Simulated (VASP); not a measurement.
# Ir3Os (Pm-3m) in VASP: single point with PBEsol

Aim: the single point of Ir3Os with PBEsol.

All numbers are computed with VASP 6.6.1; they aren't measurements. Logs are shortened: lines on timing, memory, paths and dates and some standing lists are left out, and cuts for length are marked.

## (1) The cell of the first run

It takes space group Pm-3m (No. 221, cubic). The conventional cell has a = 3.827 Å, b = 3.827 Å, c = 3.827 Å, α = 90.00°, β = 90.00°, γ = 90.00°. Os (site symmetry m-3m) has 12 Ir at 2.71 Å within 3.6 Å. Ir (site symmetry 4/mmm) has 4 Os at 2.71 Å and 8 Ir at 2.71 Å within 3.6 Å.

## (2) Single point, PBEsol

Input file INCAR:

```
PREC = Accurate
ENCUT = 560
EDIFF = 1E-6
ISMEAR = -1
SIGMA = 0.05
LREAL = F
LASPH = T
NELM = 120
ALGO = Normal
ISIF = 2
LWAVE = F
LCHARG = F
GGA = PS
NBANDS = 42
GGA_COMPAT = F
```

Input file KPOINTS:

```
Automatic mesh
0
Gamma
  7 7 7
```

Input file POSCAR:

```
Ir3Os
1.0
    3.8270115437      0.0000000000      0.0000000000
    0.0000000000      3.8270115437      0.0000000000
    0.0000000000      0.0000000000      3.8270115437
Os Ir
1 3
Direct
    0.0000000000      0.0000000000      0.0000000000
    0.0000000000      0.5000000000      0.5000000000
    0.5000000000      0.5000000000      0.0000000000
    0.5000000000      0.0000000000      0.5000000000
```

Potentials or basis: VASP PAW PBE potentials, release 64 (Os_sv_GW, Ir_sv_GW).

Started as:

```
$ cat potpaw_PBE.64/Os_sv_GW/POTCAR potpaw_PBE.64/Ir_sv_GW/POTCAR > POTCAR
$ mpirun -np 1 vasp_std > vasp.out
```

OUTCAR:

```text
PREC = Accurate
   ENCUT = 560
   EDIFF = 1E-6
   ISMEAR = -1
   LREAL = F
   LASPH = T
   NELM = 120
   ISIF = 2
   GGA = PS

 ion  position               nearest neighbor table
   1  0.000  0.000  0.000-   2 2.71   3 2.71   4 2.71   2 2.71   4 2.71   2 2.71   3 2.71   2 2.71
                             3 2.71   4 2.71   4 2.71   3 2.71
   2  0.000  0.500  0.500-   1 2.71   3 2.71   4 2.71   1 2.71   3 2.71   1 2.71   4 2.71   1 2.71
                             3 2.71   4 2.71   3 2.71   4 2.71
   3  0.500  0.500  0.000-   1 2.71   2 2.71   4 2.71   2 2.71   4 2.71   1 2.71   4 2.71   4 2.71
                             1 2.71   2 2.71   2 2.71   1 2.71
   4  0.500  0.000  0.500-   1 2.71   2 2.71   3 2.71   1 2.71   3 2.71   2 2.71   3 2.71   3 2.71
                             1 2.71   2 2.71   1 2.71   2 2.71

  LATTYP: Found a simple cubic cell.
 ALAT       =     3.8270115437

  Lattice vectors:

 A1 = (   3.8270115437,   0.0000000000,   0.0000000000)
 A2 = (   0.0000000000,   3.8270115437,   0.0000000000)
 A3 = (   0.0000000000,   0.0000000000,   3.8270115437)

Analysis of symmetry for initial positions (statically):
=====================================================================
 Subroutine PRICEL returns:
 Original cell was already a primitive cell.

 Routine SETGRP: Setting up the symmetry group for a
 simple cubic supercell.

 Subroutine GETGRP returns: Found 48 space group operations
 (whereof 48 operations were pure point group operations)
 out of a pool of 48 trial point group operations.

The static configuration has the point symmetry O_h .

Analysis of symmetry for dynamics (positions and initial velocities):
=====================================================================
 Subroutine PRICEL returns:
 Original cell was already a primitive cell.

 Routine SETGRP: Setting up the symmetry group for a
 simple cubic supercell.

 Subroutine GETGRP returns: Found 48 space group operations
 (whereof 48 operations were pure point group operations)
 out of a pool of 48 trial point group operations.

The dynamic configuration has the point symmetry O_h .

 Subroutine INISYM returns: Found 48 space group operations
 (whereof 48 operations are pure point group operations),
 and found     1 'primitive' translations

----------------------------------------------------------------------------------------

                                     Primitive cell

  volume of cell :      56.0505

  direct lattice vectors                    reciprocal lattice vectors
     3.827011544  0.000000000  0.000000000     0.261300492  0.000000000  0.000000000
     0.000000000  3.827011544  0.000000000     0.000000000  0.261300492  0.000000000
     0.000000000  0.000000000  3.827011544     0.000000000  0.000000000  0.261300492

  length of vectors
     3.827011544  3.827011544  3.827011544     0.261300492  0.261300492  0.261300492

  position of ions in fractional coordinates (direct lattice)
     0.000000000  0.000000000  0.000000000
     0.000000000  0.500000000  0.500000000
     0.500000000  0.500000000  0.000000000
     0.500000000  0.000000000  0.500000000

  ion indices of the primitive-cell ions
   primitive index   ion index
                 1           1
                 2           2
                 3           3
                 4           4

----------------------------------------------------------------------------------------

 KPOINTS: Automatic mesh

Automatic generation of k-mesh.
 Grid dimensions read from file:
 generate k-points for:    7    7    7

 Generating k-lattice:

  Cartesian coordinates                     Fractional coordinates (reciprocal lattice)
     0.037328642  0.000000000  0.000000000     0.142857143  0.000000000  0.000000000
     0.000000000  0.037328642  0.000000000     0.000000000  0.142857143  0.000000000
     0.000000000  0.000000000  0.037328642     0.000000000  0.000000000  0.142857143

  Length of vectors
     0.037328642  0.037328642  0.037328642

  Shift w.r.t. Gamma in fractional coordinates (k-lattice)
     0.000000000  0.000000000  0.000000000

 Subroutine IBZKPT returns following result:
 ===========================================

 Found     20 irreducible k-points:

 Following reciprocal coordinates:
            Coordinates               Weight
  0.000000  0.000000  0.000000      1.000000
  0.142857  0.000000  0.000000      6.000000
  0.285714  0.000000  0.000000      6.000000
  0.428571  0.000000  0.000000      6.000000
  0.142857  0.142857  0.000000     12.000000
  0.285714  0.142857  0.000000     24.000000
[... 12 lines left out ...]
  0.428571  0.428571  0.285714     24.000000
  0.428571  0.428571  0.428571      8.000000
   k-points           NKPTS =     20   k-points in BZ     NKDIM =     20   number of bands    NBANDS=     42
   number of dos      NEDOS =    301   number of ions     NIONS =      4
   total plane-waves  NPLWV =  27000
   dimension x,y,z NGX =    30 NGY =   30 NGZ =   30
   dimension x,y,z NGXF=    60 NGYF=   60 NGZF=   60
   ions per type =               1   3
   NGX,Y,Z   is equivalent  to a cutoff of  13.03, 13.03, 13.03 a.u.
   NGXF,Y,Z  is equivalent  to a cutoff of  26.06, 26.06, 26.06 a.u.
 SYSTEM =  unknown system
   PREC   = accura    normal or accurate (medium, high low for compatibility)
   ISTART =      0    job   : 0-new  1-cont  2-samecut
   ICHARG =      2    charge: 1-file 2-atom 10-const
   ISPIN  =      1    spin polarized calculation?
   LNONCOLLINEAR =      F non collinear calculations
   LSORBIT =      F    spin-orbit coupling
   LASPH  =      T    aspherical Exc in radial PAW
   ENCUT  =  560.0 eV  41.16 Ry    6.42 a.u.   7.38  7.38  7.38*2*pi/ulx,y,z
   NELM   =    120;   NELMIN=  2; NELMDL= -5     # of ELM steps
   EDIFF  = 0.1E-05   stopping-criterion for ELM
   LREAL  =      F    real-space projection
   EDIFFG = 0.1E-04   stopping-criterion for IOM
   NSW    =      0    number of steps for IOM
   IBRION =     -1    ionic relax: 0-MD 1-quasi-New 2-CG
   NFREE  =      0    steps in history (QN), initial steepest desc. (CG)
   ISIF   =      2    stress and relaxation
   ISYM   =      2    0-nonsym 1-usesym 2-fastsym
   POTIM  = 0.5000    time-step for ionic-motion
   TEBEG  =    0.0;   TEEND  =   0.0 temperature during run
   PSTRESS=    0.0 pullay stress
   NELECT =      67.0000    total number of electrons
   NUPDOWN=      -1.0000    fix difference up-down
   EMIN   =  10.00;   EMAX   =-10.00  energy-range for DOS
   EFERMI =   0.00;   METHOD = LEGACY
   ISMEAR =    -1;   SIGMA  =   0.05  broadening in eV -4-tet -1-fermi 0-gaus
   EFERMI_NEDOS =   21; number of points for ismear=-14 and -15
   IALGO  =     38    algorithm
   IMIX   =      4    mixing-type and parameters
     AMIX     =   0.40;   BMIX     =  1.00
     AMIX_MAG =   1.60;   BMIX_MAG =  1.00
  volume/ion in A,a.u.               =      14.01        94.56
  Fermi-wavevector in a.u.,A,eV,Ry     =   1.737427  3.283262 41.071279  3.018654
  Thomas-Fermi vector in A             =   2.810653
   LORBIT       =      0    0 simple, 1 ext, 2 COOP (PROOUT), +10 PAW based schemes
   GGA     = PS    functional components
   LHFCALC =     F    Hartree Fock is set to
   AEXX    =    0.0000 exact exchange contribution
   IVDW    =     0    specifies the selected vdW correction
   LEPSILON=     F    determine dielectric tensor
   LRPA    =     F    only Hartree local field effects (RPA)
 non-spin polarized calculation
  energy-cutoff  :      560.00
  volume of cell :       56.05
 maximum number of plane-waves:      1743
 NGX is ok and might be reduce to    30
   NGX = 15   NGY = 15   NGZ = 15

 number of electron      67.0000000 magnetization

 Free energy of the ion-electron system (eV)
  ---------------------------------------------------
  ext. energy  EPLUGINS =         0.00000000
  ---------------------------------------------------
  free energy    TOTEN  =       -44.42413954 eV

  energy without entropy =      -44.37543908  energy(sigma->0) =      -44.39978931

 E-fermi :  13.1566     XC(G=0): -14.7605

 val. band max:       13.1473889012   @ k =   0.4286   0.2857   0.2857
 cond. band min:      13.1569129445   @ k =   0.4286   0.1429   0.0000
 fundamental gap:      0.0095240434
 Fermi energy:        13.1565586039

 k-point     1 :       0.0000    0.0000    0.0000
  band No.  band energies     occupation
      1     -79.9484      2.00000
      2     -79.8810      2.00000
      3     -79.8810      2.00000
      4     -73.4984      2.00000
      5     -36.9942      2.00000
      6     -36.9942      2.00000
[... 34 lines left out ...]
     41      23.9533      0.00000
     42      24.0388      0.00000

 k-point     2 :       0.1429    0.0000    0.0000
  band No.  band energies     occupation
      1     -79.9454      2.00000
      2     -79.8831      2.00000
      3     -79.8802      2.00000
      4     -73.4980      2.00000
      5     -36.9772      2.00000
      6     -36.9772      2.00000
[... 34 lines left out ...]
     41      22.6476      0.00000
     42      23.1332      0.00000

 k-point     3 :       0.2857    0.0000    0.0000
  band No.  band energies     occupation
      1     -79.9372      2.00000
      2     -79.8913      2.00000
      3     -79.8799      2.00000
      4     -73.4980      2.00000
      5     -36.9336      2.00000
      6     -36.9336      2.00000
[... 34 lines left out ...]
     41      21.6778      0.00000
     42      22.2622      0.00000

 k-point     4 :       0.4286    0.0000    0.0000
  band No.  band energies     occupation
      1     -79.9277      2.00000
      2     -79.9009      2.00000
      3     -79.8798      2.00000
      4     -73.4981      2.00000
      5     -36.8874      2.00000
      6     -36.8874      2.00000
[... 664 lines left out ...]
     41      20.2168      0.00000
     42      20.4275      0.00000

 k-point    19 :       0.4286    0.4286    0.2857
  band No.  band energies     occupation
      1     -79.9075      2.00000
      2     -79.9015      2.00000
      3     -79.8984      2.00000
      4     -73.4979      2.00000
      5     -37.0735      2.00000
      6     -36.9394      2.00000
[... 34 lines left out ...]
     41      20.6421      0.00000
     42      21.6576      0.00000

 k-point    20 :       0.4286    0.4286    0.4286
  band No.  band energies     occupation
      1     -79.9047      2.00000
      2     -79.9012      2.00000
      3     -79.9012      2.00000
      4     -73.4978      2.00000
      5     -37.1256      2.00000
      6     -36.9488      2.00000
[... 34 lines left out ...]
     41      20.7675      0.00000
     42      20.8257      0.00000

------------------------ aborting loop because EDIFF is reached ----------------------------------------

  FORCE on cell =-STRESS in cart. coord.  units (eV):
  Direction    XX          YY          ZZ          XY          YZ          ZX
  --------------------------------------------------------------------------------------
  -------------------------------------------------------------------------------------
  Total       -0.6289218     -0.6289218     -0.6289218     -0.0000000     -0.0000000      0.0000000
  in kB      -17.9774437    -17.9774437    -17.9774437     -0.0000000     -0.0000000      0.0000000
  external PRESSURE =     -17.9774437 kB  Pullay stress =       0.0000000 kB

 VOLUME and BASIS-vectors are now :
 -----------------------------------------------------------------------------
  energy-cutoff  :      560.00
  volume of cell :       56.05
      direct lattice vectors                 reciprocal lattice vectors
     3.827011544  0.000000000  0.000000000     0.261300492  0.000000000  0.000000000
     0.000000000  3.827011544  0.000000000     0.000000000  0.261300492  0.000000000
     0.000000000  0.000000000  3.827011544     0.000000000  0.000000000  0.261300492

 POSITION                                       TOTAL-FORCE (eV/Angst)
 -----------------------------------------------------------------------------------
      0.00000      0.00000      0.00000         0.000000      0.000000      0.000000
      0.00000      1.91351      1.91351         0.000000      0.000000      0.000000
      1.91351      1.91351      0.00000         0.000000      0.000000      0.000000
      1.91351      0.00000      1.91351         0.000000      0.000000      0.000000
 -----------------------------------------------------------------------------------
    total drift:                                0.000000      0.000000     -0.000000

  FREE ENERGIE OF THE ION-ELECTRON SYSTEM (eV)
  ---------------------------------------------------
  free  energy   TOTEN  =       -44.4241395374 eV

  energy  without entropy=      -44.3754390779  energy(sigma->0) =      -44.39978931
```

Run time: 74 s. Hardware: 1 thread of AMD EPYC 7R43 (Zen 3), shared host; peak memory 0.16 GiB.

What came out:

```yaml
Free_energy: -44.4241 eV
Pressure: -1.8 GPa
Band_gap_on_the_k_mesh: zero (an odd number of electrons rules out a gap without spin polarisation)
```

Caveat: the PAW data sets were made with another functional, which shifts forces and pressure a little; spin-orbit coupling is left out, which moves the levels of the heavy elements.
